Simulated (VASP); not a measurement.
# TiSe2: relaxed cell and zone-centre modes

What lattice and vibrations does TiSe2 have at one level of theory? The starting structure is a measured crystal structure from the Crystallography Open Database. All runs use PBEsol.

Program: VASP 6.6.1. Level of theory: Kohn-Sham DFT with plane waves and PAW; PBEsol. Results are calculated unless marked as measured.

## (1) The structure

The structure is trigonal, space group P-3m1 (No. 164). The conventional cell has a = 3.536 Å, b = 3.536 Å, c = 6.004 Å, α = 90.00°, β = 90.00°, γ = 120.00°. Se has 3 Ti at 2.55 Å nearest. Ti has 6 Se at 2.55 Å nearest. Farther neighbours and most contacts between anions are not listed.

Coordinates:

```xyz
3
Lattice="3.5360 0.0000 0.0000 -1.7680 3.0623 0.0000 0.0000 0.0000 6.0040" Properties=species:S:1:pos:R:3 pbc="T T T"
Se    1.7680    1.0208    4.4718
Se    0.0000    2.0415    1.5322
Ti    0.0000    0.0000    0.0000
```

## (2) Relaxation

This run starts from the cell of an earlier relaxation, which isn't shown; the restart sets up the plane waves anew.

Input file INCAR:

```
SYSTEM = TiSe2
PREC = Accurate
ENCUT = 500
EDIFF = 1E-07
NELM = 100
ISMEAR = 0
SIGMA = 0.05
LREAL = .FALSE.
ALGO = Normal
GGA = PS
NBANDS = 18
LASPH = .TRUE.
LORBIT = 11
LWAVE = .FALSE.
LCHARG = .FALSE.
KPAR = 4
IBRION = 2
NSW = 50
ISIF = 3
EDIFFG = -0.002
```

Input file POSCAR:

```
TiSe2
1.0
    3.4756418301      0.0000000000      0.0000000000
   -1.7378209150      3.0099941194      0.0000000000
    0.0000000000      0.0000000000      5.9355427400
Se Ti
2 1
Direct
    0.6666666667      0.3333333333      0.7392307447
    0.3333333333      0.6666666667      0.2607692553
    0.0000000000      0.0000000000      0.0000000000
```

Input file KPOINTS:

```
Automatic mesh
0
Gamma
12 12 6
0 0 0
```

PAW data sets: Se and Ti_sv (PBE family, release 64).

Run with:

```bash
$ mpirun -np 4 vasp_std
```

Output:

```text
[banner, memory and clock lines left out]
running    4 mpi-ranks, on    1 nodes
 distrk:  each k-point on    1 cores,    4 groups
 distr:  one band on    1 cores,    1 groups

 POSCAR found type information on POSCAR SeTi
 POSCAR found :  2 types and       3 ions
|                                                                             |
|               ----> ADVICE to this user running VASP <----                  |
|                                                                             |
|     You enforced a specific xc type in the INCAR file but a different       |
|     [... a line on the potential file left out ...]
|     I HOPE YOU KNOW WHAT YOU ARE DOING!                                     |
|                                                                             |

 LDA part: xc-table for (Slater+PW92), standard interpolation
 POSCAR, INCAR and KPOINTS ok, starting setup
 FFT: planning ... GRIDC
 FFT: planning ... GRID_SOFT
 FFT: planning ... GRID
 WAVECAR not read
 entering main loop
       N       E                     dE             d eps       ncg     rms          rms(c)
DAV:   1     0.194805768542E+03    0.19481E+03   -0.11290E+04  3600   0.128E+03
DAV:   2    -0.295345170487E+01   -0.19776E+03   -0.19270E+03  3798   0.332E+02
DAV:   3    -0.217220639691E+02   -0.18769E+02   -0.18410E+02  5242   0.962E+01
DAV:   4    -0.223822780428E+02   -0.66021E+00   -0.65897E+00  4612   0.168E+01
DAV:   5    -0.224041080285E+02   -0.21830E-01   -0.21822E-01  5326   0.275E+00    0.127E+01
DAV:   6    -0.210252683125E+02    0.13788E+01   -0.32384E+01  4066   0.437E+01    0.105E+01
DAV:   7    -0.197352751932E+02    0.12900E+01   -0.20695E+01  4610   0.312E+01    0.488E+00
DAV:   8    -0.195080556058E+02    0.22722E+00   -0.27015E+00  4000   0.129E+01    0.192E+00
DAV:   9    -0.194627942275E+02    0.45261E-01   -0.32922E-01  4128   0.444E+00    0.419E-01
DAV:  10    -0.194637501600E+02   -0.95593E-03   -0.15419E-02  4496   0.995E-01    0.226E-01
DAV:  11    -0.194641561970E+02   -0.40604E-03   -0.12349E-02  5320   0.728E-01    0.202E-01
DAV:  12    -0.194634603695E+02    0.69583E-03   -0.37661E-03  4772   0.412E-01    0.309E-02
DAV:  13    -0.194634713543E+02   -0.10985E-04   -0.56330E-05  4056   0.661E-02    0.197E-02
DAV:  14    -0.194634658523E+02    0.55020E-05   -0.25773E-05  5330   0.370E-02    0.569E-03
DAV:  15    -0.194634655937E+02    0.25852E-06   -0.14550E-06  4092   0.692E-03    0.243E-03
DAV:  16    -0.194634655887E+02    0.50063E-08   -0.25611E-07  3308   0.324E-03
   1 F= -.19463466E+02 E0= -.19462841E+02  d E =-.194635E+02
 curvature:   0.00 expect dE= 0.000E+00 dE for cont linesearch  0.000E+00
 trial: gam= 0.00000 g(F)=  0.115E-06 g(S)=  0.534E-06 ort = 0.000E+00 (trialstep = 0.100E+01)
 search vector abs. value=  0.650E-06
 reached required accuracy - stopping structural energy minimisation
```

Elapsed: 33 s, on 4 MPI ranks of AMD EPYC 7R43, shared host; peak memory 0.92 GiB; 2.1 min of CPU time.

Lines that name or quote the potential files are left out of all logs, and their timing lines are given in words.

Parts of OUTCAR (step 2):

```text
ion  position               nearest neighbor table
   1  0.667  0.333  0.739-   3 2.53   3 2.53   3 2.53
   2  0.333  0.667  0.261-   3 2.53   3 2.53   3 2.53
   3  0.000  0.000  0.000-   1 2.53   2 2.53   1 2.53   2 2.53   1 2.53   2 2.53

  LATTYP: Found a hexagonal cell.
 ALAT       =     3.4756418301
 C/A-ratio  =     1.7077544322

 Subroutine GETGRP returns: Found 12 space group operations
 (whereof 12 operations were pure point group operations)

The static configuration has the point symmetry D_3d.

 Found    100 irreducible k-points:

   k-points           NKPTS =    100   k-points in BZ     NKDIM =    100   number of bands    NBANDS=     18

   dimension x,y,z NGX =    28 NGY =   28 NGZ =   48
   dimension x,y,z NGXF=    56 NGYF=   56 NGZF=   96

   ENCUT  =  500.0 eV  36.75 Ry    6.06 a.u.   6.34  6.34 10.82*2*pi/ulx,y,z

   NELECT =      24.0000    total number of electrons

 k-points in reciprocal lattice and weights: Automatic mesh
   0.00000000  0.00000000  0.00000000       0.001
   0.08333333 -0.00000000  0.00000000       0.007
   0.16666667 -0.00000000  0.00000000       0.007
   0.25000000 -0.00000000  0.00000000       0.007
   0.33333333 -0.00000000  0.00000000       0.007
   0.41666667 -0.00000000  0.00000000       0.007
   0.50000000 -0.00000000  0.00000000       0.003
   0.08333333  0.08333333  0.00000000       0.007
   0.16666667  0.08333333  0.00000000       0.014
[...]
0.33333333  0.25000000  0.50000000       0.014
   0.33333333  0.33333333  0.50000000       0.002

 average (electrostatic) potential at core
       1 -52.7545       2 -52.7545       3 -76.1458

 E-fermi :   5.1421

 k-point     1 :       0.0000    0.0000    0.0000
  band No.  band energies     occupation
    ...
      5      -9.0322      2.00000
      6      -7.4839      2.00000
      7      -0.5033      2.00000
      8       2.9151      2.00000
      9       2.9151      2.00000
     10       5.4130      0.00000
     11       5.6598      0.00000
     12       5.6598      0.00000
     13       5.7105      0.00000
     14       5.7952      0.00000
    ...

 k-point     2 :       0.0833   -0.0000    0.0000
  band No.  band energies     occupation
    ...
      7      -0.3968      2.00000
      8       2.7134      2.00000
      9       2.9367      2.00000
     10       4.8194      2.00000
     11       5.1632      0.55163
     12       5.3792      0.00000
     13       5.6654      0.00000
     14       6.1317      0.00000
     15       6.2171      0.00000
     16       8.3410      0.00000
    ...

 k-point     3 :       0.1667   -0.0000    0.0000
  band No.  band energies     occupation
    ...
      8       2.2466      2.00000
      9       2.9855      2.00000
     10       3.5352      2.00000
     11       4.6355      2.00000
     12       5.0452      1.99390
     13       5.5625      0.00000
     14       6.3479      0.00000
     15       6.5127      0.00000
     16       8.2625      0.00000
     17       8.5444      0.00000
    ...

  Total        0.0023664      0.0023664     -0.0046921      0.0000000     -0.0000000      0.0000000
  in kB        0.0610580      0.0610580     -0.1210653      0.0000000     -0.0000000      0.0000000
  external PRESSURE =       0.0003502 kB  Pullay stress =       0.0000000 kB

  energy-cutoff  :      500.00
  volume of cell :       62.10
      direct lattice vectors                 reciprocal lattice vectors
     3.475641830  0.000000000  0.000000000     0.287716643  0.166113281  0.000000000
    -1.737820915  3.009994119  0.000000000     0.000000000  0.332226563  0.000000000
     0.000000000  0.000000000  5.935542740     0.000000000  0.000000000  0.168476590

 POSITION                                       TOTAL-FORCE (eV/Angst)
 -----------------------------------------------------------------------------------
      1.73782      1.00333      4.38774         0.000000     -0.000000      0.001094
     -0.00000      2.00666      1.54781        -0.000000      0.000000     -0.001094
      0.00000      0.00000      0.00000        -0.000000      0.000000      0.000000
 -----------------------------------------------------------------------------------
    total drift:                               -0.000000      0.000000     -0.000000

  FREE ENERGIE OF THE ION-ELECTRON SYSTEM (eV)
  ---------------------------------------------------
  free  energy   TOTEN  =       -19.4634655887 eV

  energy  without entropy=      -19.4622167987  energy(sigma->0) =      -19.46284119

 reached required accuracy - stopping structural energy minimisation

 total charge
# of ion       s       p       d       tot
------------------------------------------
    1        1.475   2.346   0.039   3.860
    2        1.475   2.346   0.039   3.860
    3        2.185   6.170   1.869  10.223
--------------------------------------------------
tot          5.135  10.861   1.948  17.944

[... 3 further parts left out ...]
```

This run has no spin polarisation, although Ti can carry a moment. The PAW data sets were made with PBE, which is usual practice but a small mismatch for other functionals. The run keeps the 12 symmetry operations of its start, so it cannot find a distortion of lower symmetry.

The relaxed cell holds 20.699 Å³ an atom, with a = 3.476 Å (-1.7 % against the database cell) and c = 5.936 Å (-1.1 % against the database cell). Pressures at 0.985 and 1.015 times this volume, from two more relaxations that aren't shown, give a bulk modulus of 33.0 GPa.

## (3) Modes of the relaxed cell

Changes to INCAR since step 2:

```diff
@@ -3,3 +3,3 @@
 ENCUT = 500
-EDIFF = 1E-07
+EDIFF = 1E-08
 NELM = 100
@@ -16,5 +16,3 @@
 KPAR = 4
-IBRION = 2
-NSW = 50
-ISIF = 3
-EDIFFG = -0.002
+IBRION = 8
+ISIF = 2
```

POSCAR is that of step 2.

Input file KPOINTS:

```
Automatic mesh
0
Gamma
14 14 8
0 0 0
```

Run with:

```bash
$ mpirun -np 4 vasp_std
```

Output:

```text
[banner, memory and clock lines left out]
running    4 mpi-ranks, on    1 nodes
[...]
[... a notice as in an earlier step ...]

 LDA part: xc-table for (Slater+PW92), standard interpolation
 POSCAR, INCAR and KPOINTS ok, starting setup
[...]
entering main loop
       N       E                     dE             d eps       ncg     rms          rms(c)
DAV:   1     0.196453679327E+03    0.19645E+03   -0.11257E+04  6048   0.128E+03
DAV:   2    -0.254711752851E+01   -0.19900E+03   -0.19382E+03  6378   0.332E+02
DAV:   3    -0.216595973432E+02   -0.19112E+02   -0.18630E+02  8752   0.969E+01
DAV:   4    -0.223802106073E+02   -0.72061E+00   -0.71909E+00  7794   0.174E+01
[...]
DAV:  16    -0.194616980413E+02   -0.11784E-07   -0.19028E-07  7254   0.310E-03    0.577E-04
DAV:  17    -0.194616980106E+02    0.30661E-07   -0.21318E-08  5380   0.114E-03    0.632E-04
DAV:  18    -0.194616980180E+02   -0.73710E-08   -0.15692E-08  3894   0.893E-04
   1 F= -.19461698E+02 E0= -.19461107E+02  d E =-.118157E-02
[...]
RMM:  24    -0.693843920812E+00   -0.19426E-07   -0.92207E-07 36831   0.554E-04    0.370E-05
RMM:  25    -0.693843937060E+00   -0.16248E-07   -0.80065E-07 34185   0.520E-04    0.398E-05
RMM:  26    -0.693843988288E+00   -0.51228E-07   -0.78761E-07 37217   0.492E-04    0.403E-05
 first order change of Fermi-energy  -0.16242E-04
 force on displaced ion       3 direction 1 :  -3.443   0.000   0.000
 Linear response progress:
  Degree of freedom:   4/  4
       N       E                     dE             d eps       ncg     rms          rms(c)
RMM:   1    -0.754385385997E+00   -0.75439E+00    0.18817E+01  6067   0.137E+02
RMM:   2    -0.721583451257E+00    0.32802E-01   -0.31711E-01 10064   0.439E+00    0.239E-01
RMM:   3    -0.718919003077E+00    0.26644E-02   -0.28334E-02 11764   0.104E+00    0.121E-01
RMM:   4    -0.719109213066E+00   -0.19021E-03   -0.17899E-02 13580   0.467E-01    0.445E-02
[...]
RMM:  24    -0.720722135974E+00   -0.16540E-07   -0.46722E-06 15798   0.101E-03    0.225E-04
RMM:  25    -0.720722207038E+00   -0.71064E-07   -0.42634E-06 15044   0.940E-04    0.240E-04
RMM:  26    -0.720722209636E+00   -0.25977E-08   -0.23239E-06 14923   0.878E-04    0.253E-04
 first order change of Fermi-energy   0.13394E-02
 force on displaced ion       3 direction 3 :  -0.000   0.000 -12.908
 Linear response finished
```

Elapsed: 21 min, on 4 MPI ranks; peak memory 6.3 GiB; 83 min of CPU time.

From OUTCAR (step 3):

```text
  Total       -0.0041038     -0.0041038      0.0337426     -0.0000000      0.0000000      0.0000000
  in kB       -0.1058860     -0.1058860      0.8706176     -0.0000000      0.0000000      0.0000000
  external PRESSURE =       0.2196152 kB  Pullay stress =       0.0000000 kB

 POSITION                                       TOTAL-FORCE (eV/Angst)
 -----------------------------------------------------------------------------------
      1.73782      1.00333      4.38774        -0.000000      0.000000      0.000007
     -0.00000      2.00666      1.54781         0.000000     -0.000000     -0.000007
      0.00000      0.00000      0.00000        -0.000000      0.000000      0.000000
 -----------------------------------------------------------------------------------
    total drift:                               -0.000000      0.000000      0.000000

[... 1 part as in an earlier step ...]

[... 1 further part left out ...]
```

The zone-centre modes at 20.699 Å³ an atom are A2u 309.1, A1g 198.9, Eu 159.5, Eg 139.5 cm⁻¹.

## (4) Modes at 0.97 of that volume

Shape and positions were first relaxed at this volume, in a run that isn't shown.

INCAR is that of step 3.

Input file POSCAR:

```
TiSe2
1.0
    3.4532400076      0.0000000000      0.0000000000
   -1.7266200038      2.9905935720      0.0000000000
    0.0000000000      0.0000000000      5.8324184355
Se Ti
2 1
Direct
    0.6666666667      0.3333333333      0.7339291151
    0.3333333333      0.6666666667      0.2660708849
    0.0000000000      0.0000000000      0.0000000000
```

KPOINTS is that of step 3.

Run with:

```bash
$ mpirun -np 4 vasp_std
```

Output:

```text
[... set-up lines as in an earlier step ...]
 entering main loop
       N       E                     dE             d eps       ncg     rms          rms(c)
DAV:   1     0.197845649651E+03    0.19785E+03   -0.11358E+04  6048   0.129E+03
DAV:   2    -0.264709611354E+01   -0.20049E+03   -0.19566E+03  6398   0.337E+02
DAV:   3    -0.215465145263E+02   -0.18899E+02   -0.18420E+02  8724   0.963E+01
DAV:   4    -0.222685183600E+02   -0.72200E+00   -0.72031E+00  7880   0.174E+01
[...]
DAV:  16    -0.194540762665E+02   -0.90922E-08   -0.14571E-07  7148   0.268E-03    0.512E-04
DAV:  17    -0.194540762421E+02    0.24345E-07   -0.13787E-08  4830   0.948E-04    0.464E-04
DAV:  18    -0.194540762496E+02   -0.74383E-08   -0.60969E-09  3786   0.628E-04
   1 F= -.19454076E+02 E0= -.19453489E+02  d E =-.117370E-02
 Linear response reoptimize wavefunctions to high precision
DAV:   1    -0.194540762452E+02    0.43328E-08   -0.55482E-10  3944   0.215E-04
DAV:   2    -0.194540762452E+02   -0.20009E-10   -0.11816E-10  3672   0.965E-05
 Linear response DOF=           4
 Linear response progress:
[...]
RMM:  20    -0.692097260147E+00   -0.17835E-06    0.17309E-06 36682   0.881E-04    0.543E-05
RMM:  21    -0.692097311199E+00   -0.51051E-07    0.17340E-06 40345   0.811E-04    0.588E-05
RMM:  22    -0.692097366987E+00   -0.55789E-07    0.19907E-06 37842   0.753E-04    0.616E-05
 first order change of Fermi-energy  -0.15276E-04
 force on displaced ion       3 direction 1 :  -3.686   0.000   0.000
 Linear response progress:
  Degree of freedom:   4/  4
       N       E                     dE             d eps       ncg     rms          rms(c)
RMM:   1    -0.752525472411E+00   -0.75253E+00    0.18632E+01  6064   0.137E+02
RMM:   2    -0.718357073945E+00    0.34168E-01   -0.32581E-01 10106   0.449E+00    0.238E-01
RMM:   3    -0.716018805130E+00    0.23383E-02   -0.28252E-02 11760   0.104E+00    0.120E-01
RMM:   4    -0.716238436375E+00   -0.21963E-03   -0.17921E-02 13585   0.471E-01    0.441E-02
[...]
RMM:  19    -0.717850610519E+00   -0.92696E-08    0.10623E-06 15768   0.133E-03    0.283E-04
RMM:  20    -0.717850757956E+00   -0.14744E-06    0.92601E-07 14454   0.121E-03    0.290E-04
RMM:  21    -0.717850948538E+00   -0.19058E-06    0.22886E-07 13740   0.113E-03    0.285E-04
 first order change of Fermi-energy   0.15846E-02
 force on displaced ion       3 direction 3 :  -0.000  -0.000 -13.611
 Linear response finished
```

It took 19 min on 4 MPI ranks; peak memory 6.2 GiB.

[end of part 1 of 2]

[Lines on the potential files, build, host, timing and source positions are cut from VASP's logs without a mark.]

[Logs are printed without paths, hosts, clocks, repeated set-up lines and the standing remarks that a program may print on its own settings, such as how far it seeks lower states.]

[Hosts, paths, dates, database ids (printed as entryN), source tags and the programs' standing remarks are cut or masked in the printed files.]
